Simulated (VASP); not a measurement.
# Mo2N (R-3m) in VASP: a series of runs

Runs on Mo2N. Level: PBEsol. Tasks: single point.

All numbers are computed with VASP 6.6.1; they aren't measurements. Logs are shortened: lines on timing, memory, paths and dates and some standing lists are left out, and cuts for length are marked.

## Step 1: The cell of the first run

It takes space group R-3m (No. 166, trigonal). The conventional cell has a = 2.882 Å, b = 2.882 Å, c = 15.006 Å, α = 90.00°, β = 90.00°, γ = 120.00°. Within 2.9 Å of Mo (site symmetry 3m) lie 3 N at 2.15 Å and 9 Mo at 2.83 to 2.88 Å. Within 2.9 Å of N (site symmetry -3m) lie 6 Mo at 2.15 Å and 6 N at 2.88 Å.

## Step 2: Single point, PBEsol

Contents of INCAR:

```
SYSTEM = Mo2N
PREC = Accurate ; ENCUT = 520
EDIFF = 1E-6 ; ISMEAR = 0
SIGMA = 0.1 ; LREAL = .False.
LASPH = .True. ; NELM = 100
ALGO = Normal ; ISIF = 2
LWAVE = .False. ; LCHARG = .True.
GGA = PS ; LELF = .True.
LVHAR = .True. ; NBANDS = 24
```

Contents of KPOINTS:

```
Automatic mesh
0
Gamma
  18 18 18
  0 0 0
```

Contents of POSCAR:

```
Mo2N
1.0
    1.4407811828      0.8318354038      5.0020960731
   -1.4407811828      0.8318354038      5.0020960731
    0.0000000000     -1.6636708075      5.0020960731
Mo N
2 1
Direct
    0.2428914800      0.2428914800      0.2428914800
    0.7571085200      0.7571085200      0.7571085200
    0.0000000000      0.0000000000      0.0000000000
```

Potentials or basis: VASP PAW PBE potentials, release 64 (Mo_sv, N).

Launch:

```console
> cat potpaw_PBE.64/Mo_sv/POTCAR potpaw_PBE.64/N/POTCAR > POTCAR
> mpirun -np 1 vasp_std > vasp.out
```

OUTCAR:

```text
SYSTEM = Mo2N
   PREC = Accurate
   ENCUT = 520
   EDIFF = 1E-6
   ISMEAR = 0
   LREAL = .False.
   LASPH = .True.
   NELM = 100
   ISIF = 2
   GGA = PS

 ion  position               nearest neighbor table
   1  0.243  0.243  0.243-   3 2.15   3 2.15   3 2.15   2 2.83   2 2.83   2 2.83   2 3.18   2 3.18
                             2 3.18
   2  0.757  0.757  0.757-   3 2.15   3 2.15   3 2.15   1 2.83   1 2.83   1 2.83   1 3.18   1 3.18
                             1 3.18
   3  0.000  0.000  0.000-   2 2.15   2 2.15   1 2.15   1 2.15   2 2.15   1 2.15

  LATTYP: Found a trigonal (rhomboedric) cell.
 ALAT       =     5.2715050678
 COS(alpha) =     0.8505978682

  Lattice vectors:

 A1 = (   1.4407811828,   0.8318354038,   5.0020960731)
 A2 = (  -1.4407811828,   0.8318354038,   5.0020960731)
 A3 = (   0.0000000000,  -1.6636708075,   5.0020960731)

Analysis of symmetry for initial positions (statically):
=====================================================================
 Subroutine PRICEL returns:
 Original cell was already a primitive cell.

 Routine SETGRP: Setting up the symmetry group for a
 trigonal (rhombohedral) supercell.

 Subroutine GETGRP returns: Found 12 space group operations
 (whereof 12 operations were pure point group operations)
 out of a pool of 12 trial point group operations.

The static configuration has the point symmetry D_3d.

Analysis of symmetry for dynamics (positions and initial velocities):
=====================================================================
 Subroutine PRICEL returns:
 Original cell was already a primitive cell.

 Routine SETGRP: Setting up the symmetry group for a
 trigonal (rhombohedral) supercell.

 Subroutine GETGRP returns: Found 12 space group operations
 (whereof 12 operations were pure point group operations)
 out of a pool of 12 trial point group operations.

The dynamic configuration has the point symmetry D_3d.

 Subroutine INISYM returns: Found 12 space group operations
 (whereof 12 operations are pure point group operations),
 and found     1 'primitive' translations

----------------------------------------------------------------------------------------

                                     Primitive cell

  volume of cell :      35.9699

  direct lattice vectors                    reciprocal lattice vectors
     1.440781183  0.831835404  5.002096073     0.347033960  0.200360150  0.066638731
    -1.440781183  0.831835404  5.002096073    -0.347033960  0.200360150  0.066638731
     0.000000000 -1.663670807  5.002096073     0.000000000 -0.400720301  0.066638731

  length of vectors
     5.271505068  5.271505068  5.271505068     0.406223436  0.406223436  0.406223436

  position of ions in fractional coordinates (direct lattice)
     0.242891480  0.242891480  0.242891480
     0.757108520  0.757108520  0.757108520
     0.000000000  0.000000000  0.000000000

  ion indices of the primitive-cell ions
   primitive index   ion index
                 1           1
                 2           2
                 3           3

----------------------------------------------------------------------------------------

 KPOINTS: Automatic mesh

Automatic generation of k-mesh.
 Grid dimensions read from file:
 generate k-points for:   18   18   18

 Generating k-lattice:

  Cartesian coordinates                     Fractional coordinates (reciprocal lattice)
     0.019279664  0.011131119  0.003702152     0.055555556 -0.000000000 -0.000000000
    -0.019279664  0.011131119  0.003702152    -0.000000000  0.055555556 -0.000000000
     0.000000000 -0.022262239  0.003702152     0.000000000  0.000000000  0.055555556

  Length of vectors
     0.022567969  0.022567969  0.022567969

  Shift w.r.t. Gamma in fractional coordinates (k-lattice)
     0.000000000  0.000000000  0.000000000

 Subroutine IBZKPT returns following result:
 ===========================================

 Found    580 irreducible k-points:

 Following reciprocal coordinates:
            Coordinates               Weight
  0.000000  0.000000  0.000000      1.000000
  0.055556 -0.000000  0.000000      6.000000
  0.111111 -0.000000  0.000000      6.000000
  0.166667 -0.000000 -0.000000      6.000000
  0.222222  0.000000  0.000000      6.000000
  0.277778 -0.000000  0.000000      6.000000
[... 16 lines left out ...]
 -0.277778  0.055556 -0.000000     12.000000
 -0.222222  0.055556  0.000000     12.000000
 [... further k-points ...]
   k-points           NKPTS =    580   k-points in BZ     NKDIM =    580   number of bands    NBANDS=     24
   number of dos      NEDOS =    301   number of ions     NIONS =      3
   total plane-waves  NPLWV =  64000
   dimension x,y,z NGX =    40 NGY =   40 NGZ =   40
   dimension x,y,z NGXF=    80 NGYF=   80 NGZF=   80
   ions per type =               2   1
   NGX,Y,Z   is equivalent  to a cutoff of  12.61, 12.61, 12.61 a.u.
   NGXF,Y,Z  is equivalent  to a cutoff of  25.23, 25.23, 25.23 a.u.
 SYSTEM =  Mo2N
   PREC   = accura    normal or accurate (medium, high low for compatibility)
   ISTART =      0    job   : 0-new  1-cont  2-samecut
   ICHARG =      2    charge: 1-file 2-atom 10-const
   ISPIN  =      1    spin polarized calculation?
   LNONCOLLINEAR =      F non collinear calculations
   LSORBIT =      F    spin-orbit coupling
   LASPH  =      T    aspherical Exc in radial PAW
   ENCUT  =  520.0 eV  38.22 Ry    6.18 a.u.   9.80  9.80  9.80*2*pi/ulx,y,z
   NELM   =    100;   NELMIN=  2; NELMDL= -5     # of ELM steps
   EDIFF  = 0.1E-05   stopping-criterion for ELM
   LREAL  =      F    real-space projection
[... 7 lines left out ...]
   TEBEG  =    0.0;   TEEND  =   0.0 temperature during run
   PSTRESS=    0.0 pullay stress
   NELECT =      33.0000    total number of electrons
   NUPDOWN=      -1.0000    fix difference up-down
   EMIN   =  10.00;   EMAX   =-10.00  energy-range for DOS
   EFERMI =   0.00;   METHOD = LEGACY
   ISMEAR =     0;   SIGMA  =   0.10  broadening in eV -4-tet -1-fermi 0-gaus
   EFERMI_NEDOS =   21; number of points for ismear=-14 and -15
   IALGO  =     38    algorithm
   IMIX   =      4    mixing-type and parameters
     AMIX     =   0.40;   BMIX     =  1.00
     AMIX_MAG =   1.60;   BMIX_MAG =  1.00
  volume/ion in A,a.u.               =      11.99        80.91
  Fermi-wavevector in a.u.,A,eV,Ry     =   1.590743  3.006068 34.429025  2.530462
  Thomas-Fermi vector in A             =   2.689390
   LORBIT       =      0    0 simple, 1 ext, 2 COOP (PROOUT), +10 PAW based schemes
   GGA     = PS    functional components
   LHFCALC =     F    Hartree Fock is set to
   AEXX    =    0.0000 exact exchange contribution
   IVDW    =     0    specifies the selected vdW correction
   LEPSILON=     F    determine dielectric tensor
   LRPA    =     F    only Hartree local field effects (RPA)
 non-spin polarized calculation
 Gauss-broadening in eV      SIGMA  =   0.10
  energy-cutoff  :      520.00
  volume of cell :       35.97
 maximum number of plane-waves:       994
   NGX = 19   NGY = 19   NGZ = 19

 number of electron      33.0000000 magnetization

 Free energy of the ion-electron system (eV)
  ---------------------------------------------------
  ext. energy  EPLUGINS =         0.00000000
  ---------------------------------------------------
  free energy    TOTEN  =       -33.26154643 eV

  energy without entropy =      -33.25253522  energy(sigma->0) =      -33.25704082

 E-fermi :  12.5965     XC(G=0): -13.7277

 val. band max:       12.5958291556   @ k =   0.1667   0.1111   0.0000
 cond. band min:      12.5975503311   @ k =  -0.4444   0.3889   0.3333
 fundamental gap:      0.0017211755
 Fermi energy:        12.5965482688

 k-point     1 :       0.0000    0.0000    0.0000
  band No.  band energies     occupation
      1     -48.7711      2.00000
      2     -48.6284      2.00000
      3     -23.3909      2.00000
      4     -22.4279      2.00000
      5     -22.4124      2.00000
      6     -22.4124      2.00000
[... 16 lines left out ...]
     23      16.2691      0.00000
     24      19.3016      0.00000

 k-point     2 :       0.0556   -0.0000    0.0000
  band No.  band energies     occupation
      1     -48.7663      2.00000
      2     -48.6257      2.00000
      3     -23.3789      2.00000
      4     -22.4630      2.00000
      5     -22.4187      2.00000
      6     -22.4071      2.00000
[... 16 lines left out ...]
     23      16.3166      0.00000
     24      19.6315      0.00000

 k-point     3 :       0.1111   -0.0000    0.0000
  band No.  band energies     occupation
      1     -48.7524      2.00000
      2     -48.6179      2.00000
      3     -23.3436      2.00000
      4     -22.5446      2.00000
      5     -22.4367      2.00000
      6     -22.4252      2.00000
[... 16 lines left out ...]
     23      16.4641      0.00000
     24      20.4403      0.00000

 k-point     4 :       0.1667   -0.0000   -0.0000
  band No.  band energies     occupation
      1     -48.7307      2.00000
      2     -48.6063      2.00000
      3     -23.2876      2.00000
      4     -22.6635      2.00000
      5     -22.5549      2.00000
      6     -22.4641      2.00000
[... 16 lines left out ...]
     23      16.7064      0.00000
     24      21.4468      0.00000

 k-point     5 :       0.2222    0.0000    0.0000
  band No.  band energies     occupation
      1     -48.7034      2.00000
      2     -48.5926      2.00000
      3     -23.2152      2.00000
      4     -22.8059      2.00000
      5     -22.7113      2.00000
      6     -22.4974      2.00000
[... 451 lines left out ...]
 k-point    22 :      -0.3333    0.0556   -0.0000
  band No.  band energies     occupation
      1     -48.6282      2.00000
      2     -48.5620      2.00000
      3     -23.1493      2.00000
      4     -23.1188      2.00000
      5     -22.9640      2.00000
      6     -22.6036      2.00000
[... 16 lines left out ...]
     23      17.8637      0.00000
     24      22.4122      0.00000

 k-point    23 :      -0.2778    0.0556   -0.0000
  band No.  band energies     occupation
      1     -48.6568      2.00000
      2     -48.5710      2.00000
      3     -23.1019      2.00000
      4     -23.0217      2.00000
      5     -22.9457      2.00000
      6     -22.5684      2.00000
[... 16 lines left out ...]
     23      17.4985      0.00000
     24      22.5325      0.00000

 k-point    24 :      -0.2222    0.0556    0.0000
  band No.  band energies     occupation
      1     -48.6868      2.00000
      2     -48.5835      2.00000
      3     -23.1762      2.00000
      4     -22.8815      2.00000
      5     -22.8046      2.00000
      6     -22.5301      2.00000
[... 16 lines left out ...]
     23      17.2228      0.00000
     24      22.6106      0.00000

 [... further k-points ...]
[... 5 lines left out ...]
  --------------------------------------------------------------------------------------
  -------------------------------------------------------------------------------------
  Total       -1.1582854     -1.1582854     -2.0199556      0.0000000     -0.0000000      0.0000000
  in kB      -51.5926062    -51.5926062    -89.9733109      0.0000000     -0.0000000      0.0000000
  external PRESSURE =     -64.3861744 kB  Pullay stress =       0.0000000 kB

 VOLUME and BASIS-vectors are now :
 -----------------------------------------------------------------------------
  energy-cutoff  :      520.00
  volume of cell :       35.97
      direct lattice vectors                 reciprocal lattice vectors
     1.440781183  0.831835404  5.002096073     0.347033960  0.200360150  0.066638731
    -1.440781183  0.831835404  5.002096073    -0.347033960  0.200360150  0.066638731
     0.000000000 -1.663670807  5.002096073     0.000000000 -0.400720301  0.066638731

 POSITION                                       TOTAL-FORCE (eV/Angst)
 -----------------------------------------------------------------------------------
      0.00000      0.00000      3.64490         0.000000      0.000000      0.256426
      0.00000      0.00000     11.36139         0.000000     -0.000000     -0.256426
      0.00000      0.00000      0.00000         0.000000     -0.000000      0.000000
 -----------------------------------------------------------------------------------
    total drift:                                0.000000     -0.000000      0.000000

  FREE ENERGIE OF THE ION-ELECTRON SYSTEM (eV)
  ---------------------------------------------------
  free  energy   TOTEN  =       -33.2615464252 eV

  energy  without entropy=      -33.2525352246  energy(sigma->0) =      -33.25704082
```

Run time: 24 min. Hardware: 1 thread of Intel Xeon Platinum 8488C (Sapphire Rapids), shared host; peak memory 0.58 GiB.

What came out:

| Item | Value |
| --- | --- |
| Free energy | -33.2615 eV |
| Pressure | -6.4 GPa |
| Largest force | 0.256 eV/Å |
| Band gap on the k mesh | zero (an odd number of electrons rules out a gap without spin polarisation) |

Forces on the atoms (eV/Å):
```
Mo   0.000  0.000  0.256
Mo   0.000  0.000 -0.256
N    0.000  0.000  0.000
```

Stress tensor (GPa, compression positive):
```
-5.16  0.00  0.00
 0.00 -5.16  0.00
 0.00  0.00 -9.00
```

Levels at points of the mesh, in eV from the Fermi level:
```csv
k point,band 14,band 15,band 16,band 17,band 18,band 19
"(0.00, 0.00, 0.00)",-1.77,-1.45,-1.45,-0.42,0.49,0.49
"(0.50, 0.00, 0.00)",-3.01,-1.27,-1.04,-0.40,2.72,2.94
"(0.50, 0.50, 0.00)",-2.73,-0.88,0.20,1.62,2.12,2.95
"(0.50, 0.50, 0.50)",-2.00,-1.45,-1.45,-0.36,-0.36,0.32
```

Caveat: the cell stands under tension; the PAW data sets were made with another functional, which shifts forces and pressure a little.

(Continued in part 2 of 2.)
